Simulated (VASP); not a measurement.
# KFeS2 (C2/c) in VASP: single point with PBE

Aim: the single point of KFeS2 with PBE.

Program: VASP 6.6.1. These are calculated values, not measurements. Logs are shortened: lines on timing, memory, paths and dates and some standing lists are left out, and cuts for length are marked.

## (1) The cell of the first run

It takes space group C2/c (No. 15, monoclinic). Conventional cell: a = 7.084 Å, b = 11.303 Å, c = 5.394 Å, α = 90.00°, β = 113.20°, γ = 90.00°. Within 2.9 Å of Fe (site symmetry 2) lie 4 S at 2.23 to 2.24 Å and 2 Fe at 2.70 Å. K (site symmetry 2) has 8 S at 3.31 to 3.47 Å and 5 Fe at 3.88 to 4.07 Å and 4 K at 4.21 to 4.26 Å within 4.3 Å. S (site symmetry 1) has 2 Fe at 2.23 to 2.24 Å within 2.9 Å.

## (2) Single point, PBE, collinear spin

Contents of INCAR:

```
SYSTEM = KFeS2
  PREC = Accurate
  ENCUT = 520
  EDIFF = 1E-6
  ISMEAR = -1
  SIGMA = 0.1
  LREAL = .FALSE.
  LASPH = .TRUE.
  NELM = 150
  ALGO = Fast
  ISIF = 2
  LWAVE = .FALSE.
  LCHARG = .FALSE.
  ISPIN = 2
  MAGMOM = 4 0 0 0 0 0 0 0
  LORBIT = 11
  LMAXMIX = 4
  GGA = PE
  NBANDS = 43
```

Contents of KPOINTS:

```
Automatic mesh
0
G
  4 4 4
  0 0 0
```

Contents of POSCAR:

```
KFeS2
1.0
    3.5420000000     -5.6515000000      0.0000000000
    3.5420000000      5.6515000000      0.0000000000
   -2.1249200000      0.0000000000      4.9578200000
Fe K S
2 2 4
Direct
    0.0033200000      0.9966800000      0.7500000000
    0.9966800000      0.0033200000      0.2500000000
    0.6428000000      0.3572000000      0.7500000000
    0.3572000000      0.6428000000      0.2500000000
    0.0862000000      0.3058000000      0.6068000000
    0.6942000000      0.9138000000      0.8932000000
    0.9138000000      0.6942000000      0.3932000000
    0.3058000000      0.0862000000      0.1068000000
```

Potentials or basis: VASP PAW PBE potentials, release 64 (Fe, K_sv, S).

Started as:

```console
cat potpaw_PBE.64/Fe/POTCAR potpaw_PBE.64/K_sv/POTCAR potpaw_PBE.64/S/POTCAR > POTCAR
mpirun -np 1 vasp_std > vasp.out
```

OUTCAR:

```text
SYSTEM = KFeS2
   PREC = Accurate
   ENCUT = 520
   EDIFF = 1E-6
   ISMEAR = -1
   LREAL = .FALSE.
   LASPH = .TRUE.
   NELM = 150
   ISIF = 2
   ISPIN = 2
   LORBIT = 11
   GGA = PE

 ion  position               nearest neighbor table
   1  0.003  0.997  0.750-   7 2.23   8 2.23   5 2.24   6 2.24   2 2.70   2 2.70
   2  0.997  0.003  0.250-   5 2.23   6 2.23   7 2.24   8 2.24   1 2.70   1 2.70
   3  0.643  0.357  0.750-
   4  0.357  0.643  0.250-
   5  0.086  0.306  0.607-   2 2.23   1 2.24
   6  0.694  0.914  0.893-   2 2.23   1 2.24
   7  0.914  0.694  0.393-   1 2.23   2 2.24
   8  0.306  0.086  0.107-   1 2.23   2 2.24

  LATTYP: Found a base centered monoclinic cell.
 ALAT       =     7.0840000000
 B/A-ratio  =     1.5955674760
 C/A-ratio  =     0.7614345864
 COS(beta)  =    -0.3939412258

  Lattice vectors:

 A1 = (   3.5420000000,  -5.6515000000,   0.0000000000)
 A2 = (   3.5420000000,   5.6515000000,   0.0000000000)
 A3 = (  -2.1249200000,   0.0000000000,   4.9578200000)

Analysis of symmetry for initial positions (statically):
=====================================================================
 Subroutine PRICEL returns:
 Original cell was already a primitive cell.

 Routine SETGRP: Setting up the symmetry group for a
 base centered monoclinic supercell.

 Subroutine GETGRP returns: Found  4 space group operations
 (whereof  2 operations were pure point group operations)
 out of a pool of  4 trial point group operations.

The static configuration has the point symmetry S_2 .
 The point group associated with its full space group is C_2h.

Analysis of symmetry for dynamics (positions and initial velocities):
=====================================================================
 Subroutine PRICEL returns:
 Original cell was already a primitive cell.

 Routine SETGRP: Setting up the symmetry group for a
 base centered monoclinic supercell.

 Subroutine GETGRP returns: Found  4 space group operations
 (whereof  2 operations were pure point group operations)
 out of a pool of  4 trial point group operations.

The dynamic configuration has the point symmetry S_2 .
 The point group associated with its full space group is C_2h.

Analysis of structural, dynamic, and magnetic symmetry:
=====================================================================
 Subroutine PRICEL returns:
 Original cell was already a primitive cell.

 Routine SETGRP: Setting up the symmetry group for a
 base centered monoclinic supercell.

 Subroutine GETGRP returns: Found  2 space group operations
 (whereof  1 operations were pure point group operations)
 out of a pool of  4 trial point group operations.

The overall configuration has the point symmetry C_1 .
 The point group associated with its full space group is C_2 .

 Subroutine INISYM returns: Found  2 space group operations
 (whereof  1 operations are pure point group operations),
 and found     1 'primitive' translations

----------------------------------------------------------------------------------------

                                     Primitive cell

  volume of cell :     198.4874

  direct lattice vectors                    reciprocal lattice vectors
     3.542000000 -5.651500000  0.000000000     0.141163185 -0.088472087  0.060502494
     3.542000000  5.651500000  0.000000000     0.141163185  0.088472087  0.060502494
    -2.124920000  0.000000000  4.957820000     0.000000000  0.000000000  0.201701554

  length of vectors
     6.669723851  6.669723851  5.394002610     0.177242508  0.177242508  0.201701554

  position of ions in fractional coordinates (direct lattice)
     0.003320000  0.996680000  0.750000000
     0.996680000  0.003320000  0.250000000
     0.642800000  0.357200000  0.750000000
     0.357200000  0.642800000  0.250000000
     0.086200000  0.305800000  0.606800000
     0.694200000  0.913800000  0.893200000
     0.913800000  0.694200000  0.393200000
     0.305800000  0.086200000  0.106800000
[... 64 lines left out ...]
   k-points           NKPTS =     24   k-points in BZ     NKDIM =     24   number of bands    NBANDS=     43
   number of dos      NEDOS =    301   number of ions     NIONS =      8
   total plane-waves  NPLWV = 100000
   dimension x,y,z NGX =    50 NGY =   50 NGZ =   40
   dimension x,y,z NGXF=   100 NGYF=  100 NGZF=   80
   ions per type =               2   2   4
   NGX,Y,Z   is equivalent  to a cutoff of  12.46, 12.46, 12.33 a.u.
   NGXF,Y,Z  is equivalent  to a cutoff of  24.93, 24.93, 24.66 a.u.
 SYSTEM =  KFeS2
   PREC   = accura    normal or accurate (medium, high low for compatibility)
   ISTART =      0    job   : 0-new  1-cont  2-samecut
   ICHARG =      2    charge: 1-file 2-atom 10-const
   ISPIN  =      2    spin polarized calculation?
   LNONCOLLINEAR =      F non collinear calculations
   LSORBIT =      F    spin-orbit coupling
   LASPH  =      T    aspherical Exc in radial PAW
   ENCUT  =  520.0 eV  38.22 Ry    6.18 a.u.  12.40 12.40 10.03*2*pi/ulx,y,z
   NELM   =    150;   NELMIN=  2; NELMDL= -5     # of ELM steps
   EDIFF  = 0.1E-05   stopping-criterion for ELM
   LREAL  =      F    real-space projection
   EDIFFG = 0.1E-04   stopping-criterion for IOM
   NSW    =      0    number of steps for IOM
   IBRION =     -1    ionic relax: 0-MD 1-quasi-New 2-CG
   NFREE  =      0    steps in history (QN), initial steepest desc. (CG)
   ISIF   =      2    stress and relaxation
   ISYM   =      2    0-nonsym 1-usesym 2-fastsym
   POTIM  = 0.5000    time-step for ionic-motion
   TEBEG  =    0.0;   TEEND  =   0.0 temperature during run
   PSTRESS=    0.0 pullay stress
   NELECT =      58.0000    total number of electrons
   NUPDOWN=      -1.0000    fix difference up-down
   EMIN   =  10.00;   EMAX   =-10.00  energy-range for DOS
   EFERMI =   0.00;   METHOD = LEGACY
   ISMEAR =    -1;   SIGMA  =   0.10  broadening in eV -4-tet -1-fermi 0-gaus
   EFERMI_NEDOS =   21; number of points for ismear=-14 and -15
   IALGO  =     68    algorithm
   IMIX   =      4    mixing-type and parameters
     AMIX     =   0.40;   BMIX     =  1.00
     AMIX_MAG =   1.60;   BMIX_MAG =  1.00
  volume/ion in A,a.u.               =      24.81       167.43
  Fermi-wavevector in a.u.,A,eV,Ry     =   1.086358  2.052920 16.057252  1.180175
  Thomas-Fermi vector in A             =   2.222493
   LORBIT       =     11    0 simple, 1 ext, 2 COOP (PROOUT), +10 PAW based schemes
   GGA     = PE    functional components
   LHFCALC =     F    Hartree Fock is set to
   AEXX    =    0.0000 exact exchange contribution
   IVDW    =     0    specifies the selected vdW correction
   LEPSILON=     F    determine dielectric tensor
   LRPA    =     F    only Hartree local field effects (RPA)
 spin polarized calculation
 RMM-DIIS sequential band-by-band and
  energy-cutoff  :      520.00
  volume of cell :      198.49
 maximum number of plane-waves:      5357
 NGX is ok and might be reduce to    50
   NGX = 25   NGY = 25   NGZ = 21

 number of electron      58.0000010 magnetization      -0.0000970

 number of electron      58.0000010 magnetization       0.0000355

 Free energy of the ion-electron system (eV)
  ---------------------------------------------------
  ext. energy  EPLUGINS =         0.00000000
  ---------------------------------------------------
  free energy    TOTEN  =       -41.84582703 eV

  energy without entropy =      -41.82488338  energy(sigma->0) =      -41.83535521

 E-fermi :   2.1174     XC(G=0):  -8.5393

 val. band max:        1.8806067796   @ k =   0.0000   0.0000   0.5000
 cond. band min:       2.4742727454   @ k =   0.5000   0.5000   0.0000
 fundamental gap:      0.5936659658
 Fermi energy:         2.1173927979

 spin component 1

 k-point     1 :       0.0000    0.0000    0.0000
  band No.  band energies     occupation
      1     -27.9589      1.00000
      2     -27.9476      1.00000
      3     -11.5346      1.00000
      4     -11.5052      1.00000
      5     -11.5032      1.00000
      6     -11.4612      1.00000
[... 1045 lines left out ...]
     40       8.3236      0.00000
     41       8.6888      0.00000
 Fermi energy:         2.1173927979

 spin component 2

 k-point     1 :       0.0000    0.0000    0.0000
  band No.  band energies     occupation
      1     -27.9589      1.00000
      2     -27.9476      1.00000
      3     -11.5346      1.00000
      4     -11.5052      1.00000
      5     -11.5032      1.00000
      6     -11.4612      1.00000
[... 1045 lines left out ...]
     40       8.3232      0.00000
     41       8.6963      0.00000
 [bands above 41 left out]

------------------------ aborting loop because EDIFF is reached ----------------------------------------

  FORCE on cell =-STRESS in cart. coord.  units (eV):
  Direction    XX          YY          ZZ          XY          YZ          ZX
  --------------------------------------------------------------------------------------
  -------------------------------------------------------------------------------------
  Total       -0.8966974     -0.4492586     -1.8045590      0.0000000      0.0000000      0.5118599
  in kB       -7.2380816     -3.6263849    -14.5662789      0.0000000      0.0000000      4.1316986
  external PRESSURE =      -8.4769152 kB  Pullay stress =       0.0000000 kB

 VOLUME and BASIS-vectors are now :
 -----------------------------------------------------------------------------
  energy-cutoff  :      520.00
  volume of cell :      198.49
      direct lattice vectors                 reciprocal lattice vectors
     3.542000000 -5.651500000  0.000000000     0.141163185 -0.088472087  0.060502494
     3.542000000  5.651500000  0.000000000     0.141163185  0.088472087  0.060502494
    -2.124920000  0.000000000  4.957820000     0.000000000  0.000000000  0.201701554

 POSITION                                       TOTAL-FORCE (eV/Angst)
 -----------------------------------------------------------------------------------
      1.94831      5.61397      3.71836         0.000000      0.057061      0.000000
      3.01077     -5.61397      1.23945         0.000000     -0.057076      0.000000
      1.94831     -1.61407      3.71836         0.000000      0.018915      0.000000
      3.01077      1.61407      1.23945         0.000000     -0.018866      0.000000
      0.09906      1.24107      3.00841        -0.219124     -0.226069     -0.118487
      3.79756      1.24107      4.42832         0.219124     -0.226069      0.118487
      4.86002     -1.24107      1.94941         0.219102      0.226052      0.118539
      1.16152     -1.24107      0.52950        -0.219102      0.226052     -0.118539
 -----------------------------------------------------------------------------------
    total drift:                               -0.000000      0.000054      0.000000

  FREE ENERGIE OF THE ION-ELECTRON SYSTEM (eV)
  ---------------------------------------------------
  free  energy   TOTEN  =       -41.8458270341 eV

  energy  without entropy=      -41.8248833828  energy(sigma->0) =      -41.83535521

 total charge

# of ion       s       p       d       tot
------------------------------------------
    1        0.434   0.544   6.158   7.135
    2        0.434   0.544   6.157   7.135
    3        1.955   5.577   0.024   7.556
    4        1.955   5.577   0.024   7.556
    5        1.342   2.368   0.000   3.710
    6        1.342   2.368   0.000   3.710
    7        1.342   2.368   0.000   3.710
    8        1.342   2.368   0.000   3.710
--------------------------------------------------
tot         10.145  21.714  12.364  44.222

 magnetization (x)

# of ion       s       p       d       tot
------------------------------------------
    1        0.015   0.058   2.787   2.860
    2       -0.015  -0.058  -2.787  -2.860
    3        0.000  -0.000  -0.000  -0.000
    4       -0.000   0.000   0.000   0.000
    5       -0.000   0.001   0.000   0.001
    6       -0.000   0.001   0.000   0.001
    7        0.000  -0.001   0.000  -0.001
    8        0.000  -0.001   0.000  -0.001
--------------------------------------------------
tot          0.000   0.000  -0.000  -0.000
```

Run time: 7.6 min. Hardware: 1 thread of Intel Xeon 6975P-C (Granite Rapids), shared host; peak memory 0.57 GiB.

Results:

```yaml
Free_energy: -41.8458 eV
Pressure: -0.8 GPa
Largest_force: 0.336 eV/Å
Band_gap_on_the_k_mesh: 0.59 eV (least direct gap 0.80 eV)
Net_moment: 0.00 μB per cell
Site_moments: Fe +2.86, -2.86; K -0.00, +0.00; S +0.00, -0.00 (each value once) μB
Valence_electrons_inside_the_program's_atomic_spheres: Fe 7.13; K 7.56; S 3.71
```

Forces in eV/Å, atoms in the order of the input:
```
Fe   0.000  0.057  0.000
Fe   0.000 -0.057  0.000
K    0.000  0.019  0.000
K    0.000 -0.019  0.000
S   -0.219 -0.226 -0.118
S    0.219 -0.226  0.118
S    0.219  0.226  0.119
S   -0.219  0.226 -0.119
```

Stress tensor (GPa, compression positive):
```
-0.72  0.00  0.41
 0.00 -0.36  0.00
 0.41  0.00 -1.46
```

Levels at points of the mesh, in eV from the valence-band top:
Spin up:
| k point | band 27 | band 28 | band 29 | band 30 | band 31 | band 32 |
| --- | --- | --- | --- | --- | --- | --- |
| (0.00, 0.00, 0.00) | -0.86 | -0.70 | -0.63 | 0.64 | 0.69 | 1.38 |
| (0.50, 0.00, 0.00) | -1.23 | -0.93 | -0.66 | 0.71 | 0.84 | 0.94 |
| (0.50, 0.50, 0.00) | -0.88 | -0.88 | -0.63 | 0.59 | 0.70 | 1.09 |
| (0.00, 0.00, 0.50) | -0.94 | -0.32 | 0.00 | 0.80 | 1.01 | 1.20 |
| (0.50, 0.00, 0.50) | -0.92 | -0.28 | -0.21 | 0.90 | 1.03 | 1.17 |
| (0.50, 0.50, 0.50) | -0.85 | -0.39 | -0.17 | 0.87 | 1.07 | 1.28 |
Spin down:
```tsv
k point	band 25	band 26	band 27	band 28	band 29	band 30	band 31	band 32	band 33	band 34
(0.00, 0.00, 0.00)	-1.92	-1.39	-0.86	-0.70	-0.63	0.64	0.69	1.38	1.54	1.64
(0.50, 0.00, 0.00)	-1.73	-1.44	-1.23	-0.93	-0.66	0.71	0.84	0.94	1.17	1.54
(0.50, 0.50, 0.00)	-1.86	-1.40	-0.88	-0.88	-0.63	0.59	0.70	1.09	1.26	1.58
(0.00, 0.00, 0.50)	-1.93	-1.45	-0.94	-0.32	0.00	0.80	1.01	1.20	1.39	1.59
(0.50, 0.00, 0.50)	-1.84	-1.47	-0.92	-0.28	-0.21	0.90	1.03	1.17	1.31	1.44
(0.50, 0.50, 0.50)	-1.78	-1.47	-0.85	-0.39	-0.17	0.87	1.07	1.28	1.30	1.39
```

Caveat: semilocal functionals underestimate gaps, and a narrow one can read as zero. A k mesh can miss the band edges.
